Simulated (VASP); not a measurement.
Te2Au:

```
Te Au
1.0
     3.59735   -2.20730    0.00000
     3.59735    2.20730    0.00000
    -0.00336    0.00000    5.07030
Te Au
2 1
Direct
  0.68935 0.68935 0.28833
  0.31065 0.31065 0.71167
  0.00000 0.00000 0.00000
```

* Program: VASP 6.6.1
* Task: relaxation of cell and atoms
* Functional: r2SCAN
* Potentials or basis: VASP PAW PBE potentials, release 64 (Te, Au)
* Cutoff: 600 eV
* k mesh: 10 × 10 × 8
* Occupations: methfessel-paxton, width 0.1 eV
* Spin: no spin polarisation

At the start: pressure -0.1 GPa; volume 26.84 Å³/atom.

How do energy, volume and symmetry change on relaxing?

Over 24 steps the energy falls by 10.7 meV/atom and the volume is 26.43 Å³/atom (-1.5 %); space group C2/m (No. 12, to 0.05 Å).

Step by step:
```tsv
step	energy change (eV)	largest force (eV/Å)	pressure (GPa)	volume (Å³)
1	0.0000	0.1203	-0.05	80.52
2	-0.0174	0.0675	-0.49	80.40
3	-0.0174	0.0737	-0.50	80.39
4	-0.0232	0.0360	0.49	79.37
5	-0.0234	0.0424	0.66	79.21
6	-0.0284	0.0410	0.35	79.55
7	-0.0300	0.0529	0.01	79.92
8	-0.0300	0.0511	0.05	79.87
9	-0.0302	0.0314	-0.09	79.96
10	-0.0302	0.0228	-0.18	80.02
11	-0.0302	0.0260	-0.16	79.99
12	-0.0303	0.0254	-0.13	79.95
13	-0.0305	0.0305	-0.07	79.81
14	-0.0307	0.0530	0.04	79.54
15	-0.0309	0.0503	0.04	79.49
16	-0.0313	0.0393	0.04	79.36
17	-0.0318	0.0293	-0.06	79.40
18	-0.0319	0.0216	-0.14	79.43
19	-0.0320	0.0138	0.12	79.14
20	-0.0320	0.0084	0.03	79.24
21	-0.0320	0.0086	0.02	79.25
22	-0.0321	0.0080	0.02	79.25
23	-0.0321	0.0125	0.02	79.24
24	-0.0322	0.0068	-0.04	79.28
```

Final structure:
```yaml
crystal:
  lattice:
    - [3.63919, -2.09917, 0.01194]
    - [3.63919, 2.09917, 0.01194]
    - [0.01367, 0.00000, 5.18921]
  atoms:
    - { symbol: Te, position: [0.68266, 0.68266, 0.28901] }
    - { symbol: Te, position: [0.31734, 0.31734, 0.71099] }
    - { symbol: Au, position: [0.00000, 0.00000, 0.00000] }
```

Caveat: the PAW data sets were made with another functional, which shifts forces and pressure a little.

The r2SCAN cell relaxation behind this (3 atoms in its input) needed 93 min of wall time on 2 MPI ranks of AMD EPYC 9R45 (Zen 5). The command was `mpirun -np 2 vasp_std > vasp.out`. The host was shared with other jobs.
